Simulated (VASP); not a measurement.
# HfFe3Si2: a set of VASP runs, part 5 of 5

Aim: see what HfFe3Si2 gives as the level of theory, the job and the settings change. The cell is invented: it takes the structure of a Materials Project entry for FeGe (space group 191 there), with some of its atoms replaced by other elements, volume scaled by an estimate. It may not be a known or stable phase. Left out of this account: 3 further runs (ase eos and density of states: it ended without a result to show; orbitals: starting orbitals for a run that is left out).

VASP 6.6.1, plane waves and PAW; the level of theory is named at each step.

Still holding for the runs below: The magnetic state follows from one typed start and may not be the lowest.

So far, pressure (GPa): step 2 (relaxation of the start cell, PBE) 0.0205; step 3 (second relaxation, PBE) -0.0480; step 4 (reference run, PBE) -0.0553; step 5 (density, ELF and potential (BLYP)) 4.93.

## Step 7: Total energy, forces and stress (MS2, through ASE), changed input

This step: MS2, spin-polarised from a ferromagnetic start; plane waves and PAW (Hf_pv, Fe, Si); invented cell (VASP 6.6.1).

A single point gives energy, forces and stress at these settings. Some settings are moved from the usual, to see what they do.

run.py

```python
import numpy as np
from ase.calculators.vasp import Vasp
from ase.io import read
from ase.dft.bandgap import bandgap

atoms = read('HfFe3Si2.cif')

calc = Vasp(
    pp='PBE',
    prec='High',
    encut=400,
    ediff=1e-06,
    nelm=100,
    ismear=0,
    sigma=0.02,
    lreal=False,
    algo='Normal',
    metagga='MS2',
    lasph=True,
    ispin=2,
    lmaxmix=4,
    lorbit=11,
    lwave=False,
    lcharg=False,
    kpar=2,
    isif=2,
    pp_version='64',
    setups={'Hf': '_pv', 'Fe': '', 'Si': ''},
    kpts=(6, 6, 7),
    gamma=True,
    txt='vasp.out',
    magmom=[0.0, 3.0, 3.0, 3.0, 0.0, 0.0],
)
atoms.calc = calc

print("energy (eV):", round(atoms.get_potential_energy(), 6))
print("Fermi level (eV):", round(calc.get_fermi_level(), 4))
print("forces (eV/A):")
print(np.round(atoms.get_forces(), 4))
print("stress (GPa, Voigt, tension positive):", np.round(atoms.get_stress() * 160.21766, 3))
print("magnetic moment (muB):", round(atoms.get_magnetic_moment(), 3))
gap, p1, p2 = bandgap(calc, direct=False)
print("gap on the mesh (eV):", round(gap, 4))
```

HfFe3Si2.cif

```cif
data_HfFe3Si2
_cell_length_a 5.12843534
_cell_length_b 5.12843534
_cell_length_c 3.66296534
_cell_angle_alpha 90.00000000
_cell_angle_beta 90.00000000
_cell_angle_gamma 120.00000000
_space_group_name_H-M_alt 'P6/mmm'
_space_group_name_Hall '-P 6 2'
_space_group_IT_number 191
loop_
_space_group_symop_operation_xyz
'x,y,z'
'-x,-y,-z'
'x-y,x,z'
'-x+y,-x,-z'
'-y,x-y,z'
'y,-x+y,-z'
'-x,-y,z'
'x,y,-z'
'-x+y,-x,z'
'x-y,x,-z'
'y,-x+y,z'
'-y,x-y,-z'
'-y,-x,-z'
'y,x,z'
'-x,-x+y,-z'
'x,x-y,z'
'-x+y,y,-z'
'x-y,-y,z'
'y,x,-z'
'-y,-x,z'
'x,x-y,-z'
'-x,-x+y,z'
'x-y,-y,-z'
'-x+y,y,z'
loop_
_atom_site_label
_atom_site_type_symbol
_atom_site_symmetry_multiplicity
_atom_site_Wyckoff_symbol
_atom_site_fract_x
_atom_site_fract_y
_atom_site_fract_z
_atom_site_occupancy
Hf1 Hf 1 a 0.0000000000 0.0000000000 0.0000000000 1
Fe1 Fe 3 f 0.5000000000 0.0000000000 0.0000000000 1
Si1 Si 2 d 0.3333333333 0.6666666667 0.5000000000 1
```

PAW data sets: Hf_pv, Fe and Si (PBE family, release 64).

The run is started by

```console
$ export ASE_VASP_COMMAND="mpirun -np 2 vasp_std"
$ python run.py
```

The program printed:

```text
energy (eV): -48.038131
Fermi level (eV): 7.0906
forces (eV/A):
[[ 0.  0. -0.]
 [ 0.  0. -0.]
 [ 0.  0. -0.]
 [ 0.  0. -0.]
 [-0. -0. -0.]
 [ 0.  0.  0.]]
stress (GPa, Voigt, tension positive): [ 5.31   5.31   1.136 -0.     0.     0.   ]
magnetic moment (muB): 2.369
gap on the mesh (eV): 0.0
```

Wall time 3.8 min (2 MPI ranks of AMD EPYC 9R14 (Zen 4), shared host); peak memory 0.35 GiB.

The INCAR that ASE wrote:

```
ENCUT = 400.000000
SIGMA = 0.020000
EDIFF = 1.00e-06
ALGO = Normal
METAGGA = MS2
PREC = High
ISIF = 2
ISMEAR = 0
ISPIN = 2
KPAR = 2
LMAXMIX = 4
LORBIT = 11
NELM = 100
MAGMOM = 1*0.0000 3*3.0000 2*0.0000
LASPH = .TRUE.
LCHARG = .FALSE.
LWAVE = .FALSE.
LREAL = .FALSE.
```

ASE turned this into the KPOINTS:

```
KPOINTS created by Atomic Simulation Environment
0
Gamma
6 6 7
0 0 0
```

VASP's own log, vasp.out:

```text
[banner, memory and clock lines left out]
running    2 mpi-ranks, on    1 nodes
 distrk:  each k-point on    1 cores,    2 groups
 distr:  one band on    1 cores,    1 groups

 POSCAR found type information on POSCAR HfFeSi
 POSCAR found :  3 types and       6 ions
 [... a notice as in an earlier step ...]

 LDA part: xc-table for (None), standard interpolation
 POSCAR, INCAR and KPOINTS ok, starting setup
 FFT: planning ... GRIDC
 FFT: planning ... GRID_SOFT
 FFT: planning ... GRID
 WAVECAR not read
 entering main loop
       N       E                     dE             d eps       ncg     rms          rms(c)
DAV:   1     0.246004957305E+03    0.24600E+03   -0.14810E+04  3360   0.119E+03
DAV:   2    -0.555239902456E+02   -0.30153E+03   -0.28896E+03  3360   0.350E+02
DAV:   3    -0.820586513363E+02   -0.26535E+02   -0.24213E+02  4490   0.102E+02
DAV:   4    -0.835180536913E+02   -0.14594E+01   -0.14419E+01  5110   0.250E+01
DAV:   5    -0.835418721360E+02   -0.23818E-01   -0.23796E-01  4814   0.344E+00    0.101E+02
DAV:   6    -0.108371791785E+03   -0.24830E+02   -0.53158E+02  4780   0.268E+02    0.850E+01
DAV:   7    -0.453071691131E+02    0.63065E+02   -0.29782E+02  4670   0.176E+02    0.176E+01
DAV:   8    -0.485036329911E+02   -0.31965E+01   -0.17787E+01  4810   0.255E+01    0.222E+01
DAV:   9    -0.483962337431E+02    0.10740E+00   -0.23794E+00  5206   0.107E+01    0.197E+01
DAV:  10    -0.481466418682E+02    0.24959E+00   -0.19763E+00  5220   0.965E+00    0.101E+01
DAV:  11    -0.481181099339E+02    0.28532E-01   -0.53681E-01  5158   0.704E+00    0.639E+00
DAV:  12    -0.480770164000E+02    0.41094E-01   -0.24317E-01  5228   0.459E+00    0.496E+00
DAV:  13    -0.480470307779E+02    0.29986E-01   -0.48614E-02  5010   0.127E+00    0.305E+00
DAV:  14    -0.480373151658E+02    0.97156E-02   -0.71449E-02  5084   0.133E+00    0.117E+00
DAV:  15    -0.480383424823E+02   -0.10273E-02   -0.12883E-02  4546   0.981E-01    0.723E-01
DAV:  16    -0.480387135377E+02   -0.37106E-03   -0.20524E-03  4938   0.295E-01    0.648E-01
DAV:  17    -0.480384094568E+02    0.30408E-03   -0.16805E-03  4896   0.260E-01    0.286E-01
DAV:  18    -0.480384333382E+02   -0.23881E-04   -0.22631E-04  5226   0.125E-01    0.833E-02
DAV:  19    -0.480384694824E+02   -0.36144E-04   -0.16957E-04  5428   0.103E-01    0.726E-02
DAV:  20    -0.480384549851E+02    0.14497E-04   -0.92694E-05  4608   0.600E-02    0.523E-02
DAV:  21    -0.480384572055E+02   -0.22204E-05   -0.69811E-06  4324   0.199E-02    0.283E-02
DAV:  22    -0.480384560460E+02    0.11595E-05   -0.36651E-06  3202   0.131E-02    0.163E-02
DAV:  23    -0.480384565425E+02   -0.49650E-06   -0.23506E-06  2306   0.109E-02
   1 F= -.48038457E+02 E0= -.48038131E+02  d E =-.651713E-03  mag=     2.3693
```

From OUTCAR (step 7):

```text
   NELECT =      42.0000    total number of electrons

 E-fermi :   7.0906

 spin component 1
 k-point     1 :       0.0000    0.0000    0.0000
  band No.  band energies     occupation
    ...
     19       5.7743      1.00000
     20       5.8834      1.00000
     21       5.9440      1.00000
     22       5.9444      1.00000
     23       6.6737      1.00000
     24       8.1185      0.00000
     25       8.7633      0.00000
     26       8.7636      0.00000
     27      10.4898      0.00000
     28      10.4898      0.00000
    ...

 k-point     2 :       0.1667    0.0000    0.0000
  band No.  band energies     occupation
    ...
     18       5.5316      1.00000
     19       5.6057      1.00000
     20       5.8176      1.00000
     21       5.9171      1.00000
     22       6.8070      1.00000
     23       7.2133      0.00000
     24       8.1742      0.00000
     25       8.7845      0.00000
     26       8.7951      0.00000
     27      10.2996      0.00000
    ...

  Total       -2.7649817     -2.7649817     -0.5915158     -0.0000000     -0.0000000     -0.0000000
  in kB      -53.0969572    -53.0969572    -11.3590950     -0.0000000     -0.0000000     -0.0000000
  external PRESSURE =     -39.1843365 kB  Pullay stress =       0.0000000 kB

 POSITION                                       TOTAL-FORCE (eV/Angst)
 -----------------------------------------------------------------------------------
      0.00000      0.00000      0.00000         0.000000      0.000000     -0.000000
      2.56422      0.00000      0.00000         0.000000      0.000000     -0.000000
      1.28211      2.22068      0.00000         0.000000      0.000000     -0.000000
     -1.28211      2.22068      0.00000         0.000000      0.000000     -0.000000
     -0.00000      2.96090      1.83148        -0.000000     -0.000000     -0.000000
      2.56422      1.48045      1.83148         0.000000      0.000000      0.000000
 -----------------------------------------------------------------------------------
    total drift:                                0.000000     -0.000000     -0.000000

  FREE ENERGIE OF THE ION-ELECTRON SYSTEM (eV)
  ---------------------------------------------------
  free  energy   TOTEN  =       -48.0384565425 eV

  energy  without entropy=      -48.0378048297  energy(sigma->0) =      -48.03813069

 magnetization (x)
# of ion       s       p       d       tot
------------------------------------------
    1       -0.010  -0.018  -0.291  -0.319
    2        0.007   0.011   0.954   0.972
    3        0.007   0.011   0.954   0.972
    4        0.007   0.011   0.954   0.972
    5       -0.011  -0.022   0.000  -0.032
    6       -0.011  -0.022   0.000  -0.032
--------------------------------------------------
tot         -0.010  -0.028   2.571   2.533

[... 3 parts as in an earlier step ...]

[... 19 further parts left out ...]
```

PREC = High changes the FFT grids. At this level the cell is under a tension of 3.9 GPa, so at these settings it is away from equilibrium.

This step gave:

| Quantity | Value |
| --- | --- |
| electronic steps | 23 |
| electrons | 42 |
| bands | 30 |
| free energy (TOTEN) | -48.04 eV |
| energy at zero smearing | -48.04 eV |
| Fermi energy | 7.091 eV |
| pressure | -3.918 GPa |
| moment of the cell, from the last line of the log | 2.369 μB |

Spin moment in the PAW sphere by atom:

| atom | spin moment in the PAW sphere (μB) |
| --- | --- |
| Hf1 | -0.319 |
| Fe2 | 0.972 |
| Fe3 | 0.972 |
| Fe4 | 0.972 |
| Si5 | -0.032 |
| Si6 | -0.032 |

The pressure is -3.92 GPa and the largest force 0.000 eV/Å, so the cell is not at a minimum at these settings.

## Step 8: Outcome

| Item | Value |
| --- | --- |
| relaxed volume (PBE, 6×6×7 mesh, ferromagnetic start) | 13.91 Å³/atom |
| relaxed conventional cell a, b, c (PBE, 6×6×7 mesh, ferromagnetic start) | 5.128, 5.128, 3.663 Å; angles 90.0, 90.0, 120.0° |
| space group after relaxing, within 0.02 Å (held by the run) (PBE, 6×6×7 mesh, ferromagnetic start) | P6/mmm (No. 191) |
| pressure (PBE, 6×6×7 mesh, ferromagnetic start) | -0.0553 GPa |
| moment of the cell (PBE, 6×6×7 mesh, ferromagnetic start) | 1.83 μB |
| largest site moment (PBE, 6×6×7 mesh, ferromagnetic start) | 0.751 μB on Fe2 |
| pressure (BLYP, 6×6×7 mesh, ferromagnetic start) | 4.93 GPa (xx, yy, zz: 5.77, 5.77, 3.25) |
| moment of the cell (BLYP, 6×6×7 mesh, ferromagnetic start) | -1.69 μB |
| largest site moment (BLYP, 6×6×7 mesh, ferromagnetic start) | -0.678 μB on Fe2 |

**Reading.** Total energies from different functionals or data sets have different zeros and can't be compared. Not obtained: optical spectrum (M06-L + D2, cell compressed), changed input, because the run was refused. Relaxation of the start cell: Of the spin moment in the PAW sphere by atom, the largest in size is 0.0010 μB, on Fe2. Second relaxation: The cell grew by 0.7 % in volume. Second relaxation: Of the spin moment in the PAW sphere by atom, the largest in size is 0.751 μB, on Fe2. Density, ELF and potential (BLYP): Of the spin moment in the PAW sphere by atom, the largest in size is -0.678 μB, on Fe2. Total energy, forces and stress (MS2, through ASE), changed input: Of the spin moment in the PAW sphere by atom, the largest in size is 0.972 μB, on Fe2. Spin-orbit coupling is left out, and with elements this heavy it would split and shift bands near the Fermi level. Only the typed magnetic starts were tried, so the magnetic ground state may differ and with it the other results. No search among competing phases was made. All values are for a static lattice at zero temperature.

[Lines on the potential files, build, host, timing and source positions are cut from VASP's logs without a mark.]

[Logs are printed without paths, hosts, clocks, repeated set-up lines and the standing remarks that a program may print on its own settings, such as how far it seeks lower states.]

[Hosts, paths, dates, database ids (printed as entryN), source tags and the programs' standing remarks are cut or masked in the printed files.]

[A measured line is paired with the nearest computed mode of its activity, which favours agreement.]

[In band tables of VASP the shares of atoms and orbitals are scaled to a sum of 1 inside the atoms' spheres.]
